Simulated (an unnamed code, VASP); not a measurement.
# Cross-check of SnS between VASP and the unnamed code

Wanted: the spread between two codes on one cell, functional and k mesh. The cell is taken from a series of VASP runs on this material, whose earlier steps may have relaxed, scaled or displaced it; both programs get it as it stands.

Calculated with the unnamed code; plane waves, with VASP 6.6.1 beside it; relaxation of cell and atoms at LDA and band structure at PBE0.

**1. The starting structure**

It takes space group Fm-3m (No. 225, cubic). Conventional cell: a = 5.680 Å, b = 5.680 Å, c = 5.680 Å, α = 90.00°, β = 90.00°, γ = 90.00°. Sn has 6 S at 2.84 Å nearest. S has 6 Sn at 2.84 Å nearest. Farther neighbours and most contacts between anions are not listed.

As a file:

```cif
data_structure
_symmetry_space_group_name_H-M 'P 1'
_symmetry_Int_Tables_number 1
_cell_length_a 4.0164
_cell_length_b 4.0164
_cell_length_c 4.0164
_cell_angle_alpha 60.000
_cell_angle_beta 60.000
_cell_angle_gamma 60.000
_cell_volume 45.81
loop_
_atom_site_label
_atom_site_type_symbol
_atom_site_fract_x
_atom_site_fract_y
_atom_site_fract_z
_atom_site_occupancy
Sn1 Sn 0.50000 0.50000 0.50000 1
S2 S 0.00000 0.00000 0.00000 1
```

**2. The unnamed code: relaxation of cell and atoms, LDA**

The unnamed code runs on its default PAW (the set named soft_2) files.

The relaxed volume is the usual yardstick between codes: its relative difference is about their pressure difference at one cell divided by the bulk modulus.

Contents of input.yaml:

```yaml
crystal:
  lattice:
    - [0.0, 2.8400147548, 2.8400147548]
    - [2.8400147548, 0.0, 2.8400147548]
    - [2.8400147548, 2.8400147548, 0.0]
  atoms:
    - { symbol: Sn, position: [0.5, 0.5, 0.5] }
    - { symbol: S, position: [0.0, 0.0, 0.0] }
hamiltonian:
  xc: lda
  pseudopotentials: { kind: paw }
kpoints:
  mp_grid: { grid: [6, 6, 6] }
scf:
  occupations: { method: gaussian, width: 0.03 }
relax:
  f_tol: 0.01
  max_steps: 60
  cell: { stress_tol: 0.05 }
output:
  forces: true
  stress: true
  write_density: true
  write_potential: true
  elf: true
  volumetric_format: npy
```

Launch:

```
$ dft run input.yaml --threads 4 --pin off --max-ram 9216MiB --backend cpu --events-out ev --progress --plain --runs-dir out
```

Numbers of over 12 decimals in the logs are rounded to 6 here.

The log of the run:

```text
Engine: dft, x86_64-unknown-linux-gnu
Pseudopotentials: kind: paw
Pseudopotential: Sn, paw, valence charge 14, recommended cutoff 420 eV (normal), Sn.paw
Pseudopotential: S, paw, valence charge 6, recommended cutoff 420 eV (normal), S.paw
Functional definition: SPW92
  exchange = slater_x
  correlation = pw_c
Crystal: 2 atoms, lattice volume = 45.813 Å³
Basis set: ecut = 420 eV, 893 PW (Γ)
Bands: 14, of which v1, the nominal top of the filled ones, is band 10 counted from 1 (9 counted from 0)
Symmetry: 48 space group operations
Space group: Fm-3m (ITA 225), of the structure as read, at distance tolerance 3.6e-5 Å
k-points: 16 of 216
Non-local potential: Sn, projectors of the file, l = 0: 2, l = 1: 2, l = 2: 2, l = 3: 2
Non-local potential: S, projectors of the file, l = 0: 2, l = 1: 2, l = 2: 2
PAW form: soft (Blöchl's): semilocal exchange-correlation on the pseudo side does not see the compensation charge
PAW frozen core: Sn, regenerated for the run's functional, and the local potential with it (the file was generated under x = pbe(κ = 0.804, μ = 0.219515), c = pbe(β = 0.066725))
PAW frozen core: S, regenerated for the run's functional, and the local potential with it (the file was generated under x = pbe(κ = 0.804, μ = 0.219515), c = pbe(β = 0.066725))
PAW one-centre angular grid: Sn, 590 points (default); XC on 64 Gauss nodes
PAW one-centre angular grid: S, 110 points (default); XC on 64 Gauss nodes
Initial density: superposition of atomic densities (neutral atoms: chi_scale 0, normalization atom), corrected by the library's trained network
Initial wavefunctions: pseudopotential atomic-orbital guess
Functional: x = slater, c = lda
SCF iter   1: F=—  HF=-6749.990875 eV  |F-HF|=—  |Δ(HF+E_count)|=         —  Δρ=7.19e-3  dr2=2.96e-2  ethr=1.77e-3  ⟨swp⟩=6.1  Hψ=1335  notcnv=0
preconditioner: auto → none  [insulator: Δε(μ)=1.040 eV  Ē_g=17.638 eV  σ=0.030 eV  W_gap=1.00  n_scr=14 (ndim 8)  ℏωp=24.5 eV  f_vac=0.000  D(μ)=0.00/eV (n_scr^D=0)  ε∞_Penn≈2.9]
SCF iter   2: F=—  HF=-6749.980829 eV  |F-HF|=—  |Δ(HF+E_count)|=   1.00e-2  Δρ=3.09e-3  dr2=6.49e-3  ethr=1.48e-4  ⟨swp⟩=2.5  Hψ=456  notcnv=0
SCF iter   3: F=—  HF=-6749.978759 eV  |F-HF|=—  |Δ(HF+E_count)|=   2.07e-3  Δρ=4.69e-4  dr2=1.26e-4  ethr=3.24e-5  ⟨swp⟩=2.3  Hψ=302  notcnv=0
SCF iter   4: F=—  HF=-6749.978729 eV  |F-HF|=—  |Δ(HF+E_count)|=   2.92e-5  Δρ=4.77e-5  dr2=2.38e-7  ethr=6.29e-7  ⟨swp⟩=2.1  Hψ=276  notcnv=0
SCF iter   5: F=—  HF=-6749.978735 eV  |F-HF|=—  |Δ(HF+E_count)|=   5.46e-6  Δρ=1.10e-5  dr2=1.88e-8  ethr=1.19e-9  ⟨swp⟩=2.2  Hψ=387  notcnv=0
SCF iter   6: F=-6749.978735 eV  HF=-6749.978735 eV  |F-HF|=1.07e-9  |Δ(HF+E_count)|=   1.49e-8  Δρ=1.40e-6  dr2=9.27e-10  ethr=9.38e-11  ⟨swp⟩=5.3  Hψ=1221  notcnv=0
SCF 1 converged in 6 iterations: F = -6749.978735 eV  dr2 = 9.27e-10
  greatest PAW one-centre occupation: 0.993 electrons in one spin orbital (limit 2), on the Sn atom at site 0 (counted from 0), in its partial waves of l = 2
relax step   1: F+E_penalty+E_count = -6749.97873497 eV  Δ(F+E_penalty+E_count) = +0.000e0 eV  max|allowed force component| = 4.917e-29 eV/Å  Δτ_max = 0.0000 Å  P = -0.107 GPa  Ω = 45.813 Å³  (6 SCF iters, dr2 threshold 1.00e-7 eV, accepted)
[...]
relax step   2: F+E_penalty+E_count = -6749.97876919 eV  Δ(F+E_penalty+E_count) = -3.423e-5 eV  max|allowed force component| = 7.297e-30 eV/Å  Δτ_max = 0.0000 Å  P = +0.079 GPa  Ω = 45.684 Å³  energy of the carried Pulay correction = +2.268e-5 eV  (6 SCF iters, accepted)
[...]
relax step   3: F+E_penalty+E_count = -6749.97877308 eV  Δ(F+E_penalty+E_count) = -3.891e-6 eV  max|allowed force component| = 4.478e-30 eV/Å  Δτ_max = 0.0000 Å  P = -0.000 GPa  Ω = 45.739 Å³  energy of the carried Pulay correction = +1.306e-5 eV  (6 SCF iters, accepted)
[...]
relax step   4: F+E_penalty+E_count = -6749.97874785 eV  Δ(F+E_penalty+E_count) = +2.523e-5 eV  max|allowed force component| = 2.622e-29 eV/Å  Δτ_max = 0.0000 Å  P = -0.000 GPa  Ω = 45.739 Å³  stress off target by 1.12e-5 GPa  SCF on the basis re-selected at this cell (its energy is not comparable with the rows above)  (8 SCF iters)
basis re-selected at this cell: Δ(F+E_penalty+E_count) = +2.523e-5 eV, ΔP = +0.000 GPa vs the last step (what re-selecting the basis moved, of the pressure what is left beyond the Pulay correction that the steps carried, after the strain that the cell walked since its last selection, with what the two solves' SCF thresholds leave and, on support functions, any second-order correction that the steps lacked; it is no m [...]
SCF converged after 8 iterations
Free energy (F): -6749.978748 eV
Harris-Foulkes:  -6749.978748 eV  (|F-HF|=9.09e-13)
Internal energy: -6749.978748 eV  (E = F + TS)
E sigma→0 (E₀):  -6749.978748 eV
Fermi energy:    9.640014 eV
--- Per-component energies (eV) ---
  E_band       = -89.740763
  E_kinetic    = 293.795644
  E_local      = -1013.123759  (includes V_loc(G=0)·N_el)
  E_nonlocal   = 1.288278
  E_hartree    = 585.311055
  E_xc         = -476.617654
  E_vxc        = -187.709753  (∫ρ·V_xc dr)
  E_paw        = -4559.996554  (= ΣΔE_a)
  E_vpaw       = -354.613283  (= ΣTr[D̂ρ^β])
  E_aug_tail   = 0.000001  (compensation charges beyond the density's cutoff)
  E_ewald      = -1581.213855
  E_core_change = 0.578096  (= ΣΔE_core)
  E_smearing   = -0.000000  (= −TS)
  E_closure    = 0.000000  (closes the sum)
  Σ components = -6749.978748   (vs F -6749.978748, Δ=0.00e0)
--- Forces (eV/Å), atoms counted from 1 ---
  atom   1  Sn     0.00000000    -0.00000000     0.00000000
  atom   2  S      0.00000000     0.00000000     0.00000000
  max |Σ_I F_I| component: 5.27e-29 eV/Å
--- Stress (GPa, compression-positive) ---
       -0.000011      -0.000000      -0.000000
       -0.000000      -0.000011       0.000000
       -0.000000      -0.000000      -0.000011
  P = ⅓ Tr σ = -0.0000 GPa (-0.000 kbar)
--- Band table (eV; the first three rows and the last of 16) ---
  k-point 0: bands = [... 6 lower, 4.5817, 6.5011, 6.5011, 6.5011, 14.2788, 14.2788, 14.2788, 15.0867]
  k-point 1: bands = [... 6 lower, 3.2233, 6.5392, 6.5392, 7.5964, 12.5400, 12.8068, 12.8068, 15.3816]
  k-point 2: bands = [... 6 lower, 1.4263, 6.6598, 6.6598, 8.6900, 10.8606, 11.2156, 11.2156, 16.2343]
  k-point 15: bands = [... 6 lower, 2.2240, 3.3377, 4.3267, 7.2342, 12.1603, 12.9615, 14.4197, 15.9104]
--- Relaxed structure (3 steps of the walk, 3 accepted, 1 SCFs on fresh bases) ---
  F+E_penalty+E_count = -6749.97874785 eV   max|allowed force component| = 2.622e-29 eV/Å   (the final SCF, on the basis selected at the relaxed cell)
  cell:  # Å, volume = 45.7389 Å³
    - [0, 2.838475, 2.838475]
    - [2.838475, 0, 2.838475]
    - [2.838475, 2.838475, 0]
  atoms:
    - { symbol: Sn, position: [0.5, 0.5, 0.5] }
    - { symbol: S, position: [0, 0, 0] }
```

Wall time 0.79 s (4 threads of Intel Xeon 6975P-C (Granite Rapids), shared host); peak memory 0.37 GiB; 2 s of CPU time.

**3. VASP: relaxation of cell and atoms, LDA**

The same cell, functional (in two slightly different forms), mesh and smearing now go to VASP, with its own data sets and cutoff.

Lines of VASP's logs that name or quote its potential files are left out.

Contents of INCAR:

```
SYSTEM = SnS
PREC = Accurate
ENCUT = 450
EDIFF = 1E-06
NELM = 100
ISMEAR = 0
SIGMA = 0.03
LREAL = .FALSE.
ALGO = Normal
GGA = CA
NBANDS = 16
LORBIT = 11
LWAVE = .FALSE.
LCHARG = .FALSE.
KPAR = 4
IBRION = 2
NSW = 50
ISIF = 3
EDIFFG = -0.006
```

Contents of POSCAR:

```
SnS
1.0
    0.0000000000      2.8400147548      2.8400147548
    2.8400147548      0.0000000000      2.8400147548
    2.8400147548      2.8400147548      0.0000000000
Sn S
1 1
Direct
    0.5000000000      0.5000000000      0.5000000000
    0.0000000000      0.0000000000      0.0000000000
```

Contents of KPOINTS:

```
Automatic mesh
0
Gamma
6 6 6
0 0 0
```

PAW data sets: Sn_d and S (LDA family, release 64).

Launch:

```
$ mpirun -np 4 vasp_std
```

The log of the run:

```text
[banner, memory and clock lines left out]
running    4 mpi-ranks, on    1 nodes
 distrk:  each k-point on    1 cores,    4 groups
 distr:  one band on    1 cores,    1 groups

 POSCAR found type information on POSCAR SnS
 POSCAR found :  2 types and       2 ions
 LDA part: xc-table for (Slater(with rela. corr.)+CA(PZ))
 , standard interpolation
 POSCAR, INCAR and KPOINTS ok, starting setup
 FFT: planning ... GRIDC
 FFT: planning ... GRID_SOFT
 FFT: planning ... GRID
 WAVECAR not read
 entering main loop
       N       E                     dE             d eps       ncg     rms          rms(c)
DAV:   1     0.116636354027E+03    0.11664E+03   -0.93837E+03   528   0.148E+03
DAV:   2    -0.517488166848E+00   -0.11715E+03   -0.11406E+03   560   0.353E+02
DAV:   3    -0.101280926771E+02   -0.96106E+01   -0.95863E+01   672   0.866E+01
DAV:   4    -0.103375335213E+02   -0.20944E+00   -0.20941E+00   616   0.145E+01
DAV:   5    -0.103441187490E+02   -0.65852E-02   -0.65849E-02   720   0.242E+00    0.656E+00
DAV:   6    -0.100825319484E+02    0.26159E+00   -0.74488E-01   760   0.533E+00    0.440E+00
DAV:   7    -0.100756869071E+02    0.68450E-02   -0.71524E-02   696   0.137E+00    0.195E+00
DAV:   8    -0.100731253998E+02    0.25615E-02   -0.68009E-03   632   0.704E-01    0.114E-01
DAV:   9    -0.100729876971E+02    0.13770E-03   -0.80725E-04   832   0.203E-01    0.654E-02
DAV:  10    -0.100729983546E+02   -0.10657E-04   -0.58653E-05   608   0.498E-02    0.194E-02
DAV:  11    -0.100729983423E+02    0.12309E-07   -0.39405E-06   688   0.186E-02
   1 F= -.10072998E+02 E0= -.10072998E+02  d E =-.100730E+02
 curvature:   0.00 expect dE= 0.000E+00 dE for cont linesearch  0.000E+00
 trial: gam= 0.00000 g(F)=  0.432E-58 g(S)=  0.262E-05 ort = 0.000E+00 (trialstep = 0.100E+01)
 search vector abs. value=  0.262E-05
 reached required accuracy - stopping structural energy minimisation
```

From OUTCAR (step 3):

```text
ion  position               nearest neighbor table
   1  0.500  0.500  0.500-   2 2.84   2 2.84   2 2.84   2 2.84   2 2.84   2 2.84
   2  0.000  0.000  0.000-   1 2.84   1 2.84   1 2.84   1 2.84   1 2.84   1 2.84

  LATTYP: Found a face centered cubic cell.
 ALAT       =     5.6800295096

 Subroutine GETGRP returns: Found 48 space group operations
 (whereof 48 operations were pure point group operations)

The static configuration has the point symmetry O_h .

 Found     16 irreducible k-points:

   k-points           NKPTS =     16   k-points in BZ     NKDIM =     16   number of bands    NBANDS=     16

   dimension x,y,z NGX =    28 NGY =   28 NGZ =   28
   dimension x,y,z NGXF=    56 NGYF=   56 NGZF=   56

   ENCUT  =  450.0 eV  33.07 Ry    5.75 a.u.   6.95  6.95  6.95*2*pi/ulx,y,z

   NELECT =      20.0000    total number of electrons

 k-points in reciprocal lattice and weights: Automatic mesh
   0.00000000  0.00000000  0.00000000       0.005
   0.16666667  0.00000000  0.00000000       0.037
   0.33333333  0.00000000  0.00000000       0.037
   0.50000000  0.00000000  0.00000000       0.019
   0.16666667  0.16666667  0.00000000       0.028
   0.33333333  0.16666667  0.00000000       0.111
   0.50000000  0.16666667  0.00000000       0.111
  -0.33333333  0.16666667  0.00000000       0.111
  -0.16666667  0.16666667  0.00000000       0.056
[...]
-0.33333333  0.33333333  0.16666667       0.111
  -0.33333333  0.50000000  0.16666667       0.056

 average (electrostatic) potential at core
       1 -99.7509       2 -85.2691

 E-fermi :   7.1329

 k-point     1 :       0.0000    0.0000    0.0000
  band No.  band energies     occupation
    ...
      6      -7.3052      2.00000
      7       2.4759      2.00000
      8       4.3618      2.00000
      9       4.3618      2.00000
     10       4.3618      2.00000
     11      12.1343      0.00000
     12      12.1343      0.00000
     13      12.1343      0.00000
     14      12.9787      0.00000
     15      12.9787      0.00000
    ...

 k-point     2 :       0.1667    0.0000    0.0000
  band No.  band energies     occupation
    ...
      6      -7.0561      2.00000
      7       1.1096      2.00000
      8       4.3998      2.00000
      9       4.3998      2.00000
     10       5.4660      2.00000
     11      10.4050      0.00000
     12      10.6730      0.00000
     13      10.6730      0.00000
     14      13.2538      0.00000
     15      13.6966      0.00000
    ...

 k-point     3 :       0.3333    0.0000    0.0000
  band No.  band energies     occupation
    ...
      6      -6.4325      2.00000
      7      -0.6879      2.00000
      8       4.5198      2.00000
      9       4.5198      2.00000
     10       6.5601      2.00000
     11       8.7308      0.00000
     12       9.0829      0.00000
     13       9.0829      0.00000
     14      14.1003      0.00000
     15      15.3899      0.00000
    ...

  Total       -0.0060227     -0.0060227     -0.0060227      0.0000000     -0.0000000      0.0000000
  in kB       -0.2106250     -0.2106250     -0.2106250      0.0000000     -0.0000000      0.0000000
  external PRESSURE =      -0.2106250 kB  Pullay stress =       0.0000000 kB

  energy-cutoff  :      450.00
  volume of cell :       45.81
      direct lattice vectors                 reciprocal lattice vectors
     0.000000000  2.840014755  2.840014755    -0.176055423  0.176055423  0.176055423
     2.840014755  0.000000000  2.840014755     0.176055423 -0.176055423  0.176055423
     2.840014755  2.840014755  0.000000000     0.176055423  0.176055423 -0.176055423

 POSITION                                       TOTAL-FORCE (eV/Angst)
 -----------------------------------------------------------------------------------
      2.84001      2.84001      2.84001         0.000000     -0.000000     -0.000000
      0.00000      0.00000      0.00000        -0.000000      0.000000      0.000000
 -----------------------------------------------------------------------------------
    total drift:                                0.000000      0.000000      0.000000

  FREE ENERGIE OF THE ION-ELECTRON SYSTEM (eV)
  ---------------------------------------------------
  free  energy   TOTEN  =       -10.0729983423 eV

  energy  without entropy=      -10.0729983422  energy(sigma->0) =      -10.07299834

 reached required accuracy - stopping structural energy minimisation

 total charge
# of ion       s       p       d       tot
------------------------------------------
    1        1.395   0.715  10.008  12.118
    2        1.369   2.291   0.000   3.660
--------------------------------------------------
tot          2.764   3.006  10.008  15.778

[... 3 further parts left out ...]
```

CONTCAR:

```
SnS
   1.00000000000000
     0.0000000000000000    2.8400147547999999    2.8400147547999999
     2.8400147547999999    0.0000000000000000    2.8400147547999999
     2.8400147547999999    2.8400147547999999    0.0000000000000000
  Sn              S
     1     1
Direct
     0.5000000000000000    0.5000000000000000    0.5000000000000000
     0.0000000000000000    0.0000000000000000    0.0000000000000000
```

The gap is read on the k-mesh alone, so it is an upper bound where the band edges lie off the mesh. The run keeps the 48 symmetry operations of its start, so it cannot find a distortion of lower symmetry.

**4. Comparison**

Known differences besides the potentials themselves: the two LDA forms differ slightly; both relaxations stop at a tolerance, which leaves soft axes loose, and VASP keeps its plane-wave basis; the cutoff is 420 eV in the unnamed code and 450 eV in VASP; VASP's log shows a relativistic correction to its local exchange, the unnamed code's none; the unnamed code adds a Pulay correction to the stress that steers its cell, VASP none. Total energies have different zeros and are not compared.

Both answers:

```
                                         quantity  unnamed  VASP  difference
                                      volume (Å³)   45.74  45.81     -0.16 %
edge a after relaxation, in the typed setting (Å)   4.014  4.016     -0.05 %
```

The walks stopped with 0.00 GPa left in the unnamed code and -0.02 GPa in VASP; each walk ends within a tolerance, so the volume difference is uncertain by about these residues over the bulk modulus, most in soft cells.

**5. The unnamed code: band structure, PBE0**

The same path points are solved in both programs, so levels can be compared one by one. The cell compared in this pair holds 48.78 Å³, against 45.81 Å³ for the pair before.

The cell is taken from a series of VASP runs on this material, whose earlier steps may have relaxed, scaled or displaced it; both programs get it as it stands.

Contents of input.yaml:

```yaml
crystal:
  lattice:
    - [0.0, 2.9, 2.9]
    - [2.9, 0.0, 2.9]
    - [2.9, 2.9, 0.0]
  atoms:
    - { symbol: Sn, position: [0.5, 0.5, 0.5] }
    - { symbol: S, position: [0.0, 0.0, 0.0] }
hamiltonian:
  xc: pbe0
  pseudopotentials: { kind: paw }
kpoints:
  mp_grid: { grid: [4, 4, 4] }
  band_path:
    path:
      - [0.0, 0.0, 0.0]
      - [0.5, 0.0, 0.5]
      - [0.5, 0.22222, 0.72222]
      - [0.40278, 0.34722, 0.75]
      - [0.125, 0.125, 0.25]
      - [0.27778, 0.27778, 0.27778]
      - [0.55556, 0.38889, 0.55556]
      - [0.58333, 0.25, 0.66667]
      - [0.5, 0.30556, 0.69444]
      - [0.5, 0.47222, 0.52778]
      - [0.48611, 0.48611, 0.52778]
      - [0.625, 0.25, 0.625]
      - [0.5, 0.0, 0.5]
    npoints: 1
scf:
  occupations: { method: gaussian, width: 0.03 }
  n_extra_bands: 7
output:
  forces: true
  stress: true
  eigenvalues: true
  write_density: true
  write_potential: true
  elf: true
  volumetric_format: npy
```

Launch:

```
$ dft run input.yaml --threads 4 --pin off --max-ram 9216MiB --backend cpu --events-out ev --progress --plain --runs-dir out
```

The log of the run:

```text
[...]
--- Band table (eV; the first three rows and the last of 8) ---
  k-point 0: bands = [... 6 lower, 2.8277, 4.9914, 4.9914, 4.9914, 14.4392, 14.4392, 14.4392, 15.3741, ... 3 higher]
  k-point 1: bands = [... 6 lower, 0.4709, 5.0881, 5.0881, 6.9911, 11.5164, 12.0065, 12.0065, 15.8611, ... 3 higher]
  k-point 2: bands = [... 6 lower, -1.2107, 5.2292, 5.2292, 8.4987, 9.4670, 10.6439, 10.6439, 17.8512, ... 3 higher]
  k-point 7: bands = [... 6 lower, 0.3276, 2.2445, 2.2445, 6.8527, 10.9922, 13.9028, 13.9028, 17.3275, ... 3 higher]
[key lines of the parts left out:]
Free energy (F): -6931.013926 eV
Fermi energy:    8.982851 eV
P = ⅓ Tr σ = -1.6244 GPa (-16.244 kbar)
```

Run time: 9.6 s. Hardware: 4 threads; peak memory 0.7 GiB; 33 s of CPU time.

(Part 1 of 2 ends here.)

[Lines on the potential files, build, host, timing and source positions are cut from VASP's logs without a mark.]

[Logs are printed without paths, hosts, clocks, repeated set-up lines and the standing remarks that a program may print on its own settings, such as how far it seeks lower states.]

[Hosts, paths, dates, database ids (printed as entryN), source tags and the programs' standing remarks are cut or masked in the printed files.]
